An r2SCAN relaxation brings the c axis of hexagonal tungsten carbide very close to its measured length. PBE does the same, even with deliberately crude settings, so this one length does not show that the more elaborate functional was needed.

r2SCAN was still a sensible place to start. WC is a stiff, non-magnetic metal held together largely by bonds between W 5d and C 2p states. In such solids LDA usually binds too tightly and PBE too weakly. r2SCAN, which also uses the kinetic-energy density, tends to reduce both errors. A hybrid functional would add exact exchange, which is costly on the dense k mesh of a metal and often no improvement there. With two atoms in the cell, r2SCAN needs only minutes on one core.

The measured length is a by-product of "Direct Observation of Chiral Phonons by Inelastic X-ray Scattering" (2021, arXiv:2108.06631). It was obtained from Bragg peaks recorded during the phonon measurements, on commercial single crystals at room temperature. The main text gives no uncertainty for it, does not say which reflections were used, and reports no measured a. Differences of a few thousandths of an Å therefore cannot be weighed against a known error.

quantity, as the paper describes it     measured  unit  conditions        method                                source
c lattice constant from Bragg peaks  2.844     Å     room temperature  X-ray Bragg peaks in IXS measurement  this paper

The calculations, made with VASP 6.6.1, treat a perfect stoichiometric crystal with motionless nuclei and no spin-orbit coupling. METAGGA = R2SCAN selects the functional, and ISIF = 3 frees both cell and atoms. Symmetry fixes the atomic sites, so only a and c can change. The result is the last of the direct lattice vectors in the output.

Input file:

    === INCAR ===
      PREC = Accurate
      ENCUT = 600
      EDIFF = 1E-7
      ISMEAR = 1
      SIGMA = 0.1
      LREAL = F
      LASPH = T
      NELM = 80
      ALGO = Normal
      ISIF = 3
      LWAVE = F
      LCHARG = F
      METAGGA = R2SCAN
      LMIXTAU = T
      IBRION = 2
      NSW = 90
      EDIFFG = -0.005
    === KPOINTS ===
    Automatic mesh
    0
    Gamma
      15 15 13
    === POSCAR ===
    WC
    1.0
        2.9161513407     -0.0000000000      0.0000000000
       -1.4580756704      2.5254611423     -0.0000000000
        0.0000000000      0.0000000000      2.8400539197
      W               C
         1     1
    Direct
         0.0000000000000000    0.0000000000000000    0.0000000000000000
         0.6666666667000030    0.3333333332999970    0.5000000000000000
    === PAW datasets ===
    W_sv C (PBE set)
    [the cell comes from an earlier relaxation]

Run as:

    mpirun -np 1 vasp_std > vasp.out

Output ([...] marks what is left out):

    --- OSZICAR ---
    N       E                     dE             d eps       ncg     rms          rms(c)
    [...]
    DAV:  21    -0.616152530539E+02   -0.16719E-06   -0.22571E-09  2457   0.577E-04    0.181E-04
    DAV:  22    -0.616152530227E+02    0.31248E-07   -0.29592E-10  2457   0.201E-04
       1 F= -.61615253E+02 E0= -.61615278E+02  d E =-.616153E+02
    --- OUTCAR ---
     Subroutine INISYM returns: Found 12 space group operations
     Found    189 irreducible k-points:
       k-points           NKPTS =    189   k-points in BZ     NKDIM =    189   number of bands    NBANDS=     13
    [...]
      in kB        0.4350285      0.4350285      0.3208488     -0.0000000     -0.0000000     -0.0000000
      external PRESSURE =       0.3969686 kB  Pullay stress =       0.0000000 kB
    [...]
     VOLUME and BASIS-vectors are now :
      energy-cutoff  :      600.00
      volume of cell :       20.92
          direct lattice vectors                 reciprocal lattice vectors
         2.916151341  0.000000000  0.000000000     0.342917731  0.197983644  0.000000000
        -1.458075670  2.525461142  0.000000000     0.000000000  0.395967288  0.000000000
         0.000000000  0.000000000  2.840053920     0.000000000  0.000000000  0.352105991
    [...]
     POSITION                                       TOTAL-FORCE (eV/Angst)
          0.00000      0.00000      0.00000        -0.000000      0.000000      0.000000
          1.45808      0.84182      1.42003         0.000000     -0.000000      0.000000
    [...]
      FREE ENERGIE OF THE ION-ELECTRON SYSTEM (eV)
      free  energy   TOTEN  =       -61.6152530227 eV
      energy  without entropy=      -61.6153286523  energy(sigma->0) =      -61.61527823
    [...]
     reached required accuracy - stopping structural energy minimisation
    [...]

The run used 2.4 min of wall time (2.3 min of CPU time) on 1 MPI rank of Intel Xeon Platinum 8488C (Sapphire Rapids), shared host; peak memory 0.19 GiB.

This run is a restart. VASP keeps the plane-wave basis of the starting cell while the cell changes, and restarting rebuilds it. The run stopped at its first step, and the remaining pressure of about 0.4 kB is negligible in so stiff a solid. The relaxation before it began from a database cell and used looser thresholds.

The input, as changes against the previous one (- removed, + added):

    -INCAR: EDIFF = 1E-7
    -INCAR: EDIFFG = -0.005
    +INCAR: EDIFF = 1E-6
    +INCAR: EDIFFG = -0.01
    -POSCAR: 2.91615 -0.00000 0.00000
    -POSCAR: -1.45808 2.52546 -0.00000
    -POSCAR: 0.00000 0.00000 2.84005
    +POSCAR: 2.90650 0.00000 0.00000
    +POSCAR: -1.45325 2.51710 0.00000
    +POSCAR: 0.00000 0.00000 2.83660
    -PAW: [the cell comes from an earlier relaxation]

Run as:

    mpirun -np 1 vasp_std > vasp.out

Output ([...] marks what is left out):

    --- OSZICAR ---
       1 F= -.61613290E+02 E0= -.61613323E+02  d E =-.616133E+02
       2 F= -.61602834E+02 E0= -.61602823E+02  d E =0.104558E-01
       3 F= -.61614974E+02 E0= -.61614997E+02  d E =-.168431E-02
       4 F= -.61614974E+02 E0= -.61614997E+02  d E =-.168426E-02
       5 F= -.61614966E+02 E0= -.61614993E+02  d E =0.819106E-05
       6 F= -.61615021E+02 E0= -.61615046E+02  d E =-.469679E-04
    --- OUTCAR ---
     Subroutine INISYM returns: Found 12 space group operations
     Found    189 irreducible k-points:
       k-points           NKPTS =    189   k-points in BZ     NKDIM =    189   number of bands    NBANDS=     13
    [...]
      in kB        0.4881153      0.4881153      0.4028906      0.0000000     -0.0000000      0.0000000
      external PRESSURE =       0.4597071 kB  Pullay stress =       0.0000000 kB
    [...]
     VOLUME and BASIS-vectors are now :
      energy-cutoff  :      600.00
      volume of cell :       20.92
          direct lattice vectors                 reciprocal lattice vectors
         2.916151341 -0.000000000  0.000000000     0.342917731  0.197983644 -0.000000000
        -1.458075670  2.525461142 -0.000000000     0.000000000  0.395967288 -0.000000000
         0.000000000  0.000000000  2.840053920    -0.000000000  0.000000000  0.352105991
    [...]
     POSITION                                       TOTAL-FORCE (eV/Angst)
         -0.00000      0.00000      0.00000         0.000000     -0.000000      0.000000
          1.45808      0.84182      1.42003        -0.000000      0.000000      0.000000
    [...]
      FREE ENERGIE OF THE ION-ELECTRON SYSTEM (eV)
      free  energy   TOTEN  =       -61.6150208934 eV
      energy  without entropy=      -61.6150966281  energy(sigma->0) =      -61.61504614
    [...]
     reached required accuracy - stopping structural energy minimisation
    [...]

The run used 6.2 min of wall time (6 min of CPU time) on 1 MPI rank of Intel Xeon Platinum 8488C (Sapphire Rapids), shared host; peak memory 0.21 GiB.

Together the two took about eight minutes of CPU time. The cheap check uses PBE with a lower cutoff, a coarser mesh and a softer carbon dataset, so it changes more than the functional. The lines that matter are GGA = PE, ENCUT = 300 and the 8 8 7 mesh.

Input file:

    === INCAR ===
    SYSTEM = WC
    PREC = Accurate
    ENCUT = 300
    EDIFF = 1E-7
    ISMEAR = 1
    SIGMA = 0.1
    LREAL = .False.
    LASPH = .True.
    NELM = 80
    ALGO = Normal
    ISIF = 3
    LWAVE = .False.
    LCHARG = .False.
    GGA = PE
    IBRION = 2
    NSW = 90
    EDIFFG = -0.005
    === KPOINTS ===
    Automatic mesh
    0
    Gamma
      8 8 7
      0 0 0
    === POSCAR ===
    WC
    1.0
        2.9215219181     -0.0000000000     -0.0000000000
       -1.4607609591      2.5301121988     -0.0000000000
        0.0000000000     -0.0000000000      2.8455482341
      W               C
         1     1
    Direct
         0.0000000000000000    0.0000000000000000    0.0000000000000000
         0.6666666667000030    0.3333333332999970    0.5000000000000000
    === PAW datasets ===
    W_sv C_s (PBE set)
    [the cell comes from an earlier relaxation]

Command:

    mpirun -np 1 vasp_std > vasp.out

Printed output ([...] marks what is left out):

    --- OSZICAR ---
       1 F= -.22450713E+02 E0= -.22450684E+02  d E =-.224507E+02
       2 F= -.22450695E+02 E0= -.22450665E+02  d E =0.180275E-04
       3 F= -.22450715E+02 E0= -.22450686E+02  d E =-.227937E-05
    --- OUTCAR ---
     Subroutine INISYM returns: Found 12 space group operations
     Found     40 irreducible k-points:
       k-points           NKPTS =     40   k-points in BZ     NKDIM =     40   number of bands    NBANDS=     13
    [...]
      in kB        0.1418135      0.1418135     -0.0708426     -0.0000000     -0.0000000      0.0000000
      external PRESSURE =       0.0709281 kB  Pullay stress =       0.0000000 kB
    [...]
     VOLUME and BASIS-vectors are now :
      energy-cutoff  :      300.00
      volume of cell :       21.04
          direct lattice vectors                 reciprocal lattice vectors
         2.921818557 -0.000000000  0.000000000     0.342252601  0.197599631 -0.000000000
        -1.460909279  2.530369096 -0.000000000     0.000000000  0.395199262 -0.000000000
         0.000000000  0.000000000  2.845806802    -0.000000000 -0.000000000  0.351394198
    [...]
     POSITION                                       TOTAL-FORCE (eV/Angst)
         -1.46091      2.53037     -0.00000        -0.000000      0.000000      0.000000
          1.46091      0.84346      1.42290         0.000000     -0.000000     -0.000000
    [...]
      FREE ENERGIE OF THE ION-ELECTRON SYSTEM (eV)
      free  energy   TOTEN  =       -22.4507154226 eV
      energy  without entropy=      -22.4506276277  energy(sigma->0) =      -22.45068616
    [...]
     reached required accuracy - stopping structural energy minimisation
    [...]

Time: 8.8 s of wall time (7.9 s of CPU time) on 1 MPI rank of Intel Xeon Platinum 8488C (Sapphire Rapids), shared host; peak memory 0.12 GiB.

With its own first relaxation, this check took under twenty seconds of CPU time.

quantity                level                       computed  measured  computed − measured
c lattice constant (Å)  r2SCAN                      2.840     2.844     −0.004 (−0.1 %)
                        PBE, coarse k mesh, 300 eV  2.846               +0.002 (+0.1 %)

Taken as they stand, the crude PBE value is the nearer one. Part of that is cancellation: PBE with the finer settings gives 2.850 Å, so the crude settings shortened c by 0.004 Å, towards experiment. At the finer settings, mesh and smearing matter little. Ahead of their phonon runs, the LDA and PBEsol cells were relaxed again on a 27 27 24 mesh with a smearing of 0.2 eV, and neither a nor c moved by as much as a thousandth of an Å. PBE and r2SCAN had no such test, and in the crude run errors from mesh, cutoff and dataset may offset one another.

Zero-point and thermal motion should lengthen c by very roughly 0.1 to 0.2 %, or 0.003 to 0.006 Å. That would carry r2SCAN onto the measured value and both PBE results further above it. Spin-orbit coupling could plausibly shift c by up to about 0.1 %, in a direction these runs do not show.

This advantage for r2SCAN depends on which reference cell is trusted. The database cell, of unstated conditions and good to some tenths of a per cent, has c = 2.837 Å and a = 2.906 Å. Against it r2SCAN is already 0.003 Å too long in c and 0.010 Å in a, before any thermal lengthening.

quantity                level       computed  measured  computed − measured
c lattice constant (Å)  LDA         2.818     2.844     −0.026 (−0.9 %)
                        PBE         2.850               +0.006 (+0.2 %)
                        PBE+D3(BJ)  2.835               −0.009 (−0.3 %)
                        PBEsol      2.831               −0.013 (−0.5 %)
                        RPBE        2.860               +0.016 (+0.6 %)
                        AM05        2.826               −0.018 (−0.6 %)

LDA is too short and RPBE too long against either reference value of c, and the thermal allowance does not reverse this. Between them the order is not settled. Relative to the database cell, the volumes differ by −1.8 % for LDA, −1.2 % for AM05, −0.6 % for PBEsol, −0.2 % for PBE+D3(BJ), +0.8 % for r2SCAN, +1.4 % for crude PBE, +1.7 % for PBE and +2.8 % for RPBE. By that measure PBEsol and PBE+D3(BJ) do at least as well as r2SCAN. The choice of r2SCAN has therefore not been shown to pay.

The paper's own PBE relaxation, also in VASP, gives c = 2.859 Å and a = 2.911 Å, and the paper notes that this c is slightly larger than the measured one. The PBE cell here is 0.009 Å shorter in c but 0.013 Å longer in a. The paper's ratio of c to a is thus larger, by somewhat under 1 %, than at every level here and in the database cell. The mesh is an unlikely cause, since the ratio barely changes among the meshes used here. The dataset or an incomplete relaxation may be responsible; a PBE stress calculation at the paper's cell would help to decide.

The paper suggests that its slightly large cell may explain why some calculated acoustic phonons lie too low. That remains untested here. The finished phonon runs, with LDA and PBEsol, give only optical modes at the zone centre. Those with PBE and r2SCAN did not finish in time, which leaves the lattice constants unaffected.

For other stiff, non-magnetic carbides and nitrides, one can expect LDA to give short axes and RPBE long ones, and should check every axis before judging a functional. The closeness of crude PBE does not carry over, since it rests partly on cancellation. Nor does the ideal cell suit carbides such as TiC, which readily lack carbon: vacancies there can shift the lattice constant by as much as a change of functional. In magnetic compounds r2SCAN may exaggerate the moments, and the cell with them.

2 further measured values of the paper are in no table here: no computed quantity was matched to them for the same kind, units and conditions.
